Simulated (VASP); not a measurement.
A run of VASP 6.6.1:

The input INCAR:

```
SYSTEM = Li2FeF4
  PREC = Accurate
  ENCUT = 520
  EDIFF = 1E-7
  ISMEAR = -1
  SIGMA = 0.05
  LREAL = .False.
  LASPH = .True.
  NELM = 100
  ALGO = Normal
  ISIF = 2
  LWAVE = .False.
  LCHARG = .True.
  ISPIN = 2
  MAGMOM = 3 0 0 0 0 0 0
  LORBIT = 11
  LMAXMIX = 4
  GGA = PE
  LELF = .True.
  LVHAR = .True.
  NBANDS = 34
```

File KPOINTS:

```
Automatic mesh
0
Gamma
  9 9 9
  0 0 0
```

Contents of POSCAR:

```
Li2FeF4
1.0
   -2.0643590000      2.0643590000      4.4991840000
    2.0643590000     -2.0643590000      4.4991840000
    2.0643590000      2.0643590000     -4.4991840000
Fe F Li
1 4 2
Direct
    0.0000000000      0.0000000000      0.0000000000
    0.0000000000      0.5000000000      0.5000000000
    0.5000000000      0.0000000000      0.5000000000
    0.2357440000      0.2357440000      0.0000000000
    0.7642560000      0.7642560000      0.0000000000
    0.2500000000      0.7500000000      0.5000000000
    0.7500000000      0.2500000000      0.5000000000
```

Potentials or basis: VASP PAW PBE potentials, release 64 (Fe, F, Li_sv).

Launch:

```bash
$ cat potpaw_PBE.64/Fe/POTCAR potpaw_PBE.64/F/POTCAR potpaw_PBE.64/Li_sv/POTCAR > POTCAR
$ mpirun -np 1 vasp_std > vasp.out
```

Hardware: 1 thread of AMD EPYC 7R43 64-Core Processor (Zen 3) (shared host).

**Question.** How long does it take, and how much memory?

**Answer.** Wall time 11 min on 1 thread of AMD EPYC 7R43 64-Core Processor (Zen 3), on a shared host, peak memory 0.44 GiB. Counts: scf iterations 17, k points 75.
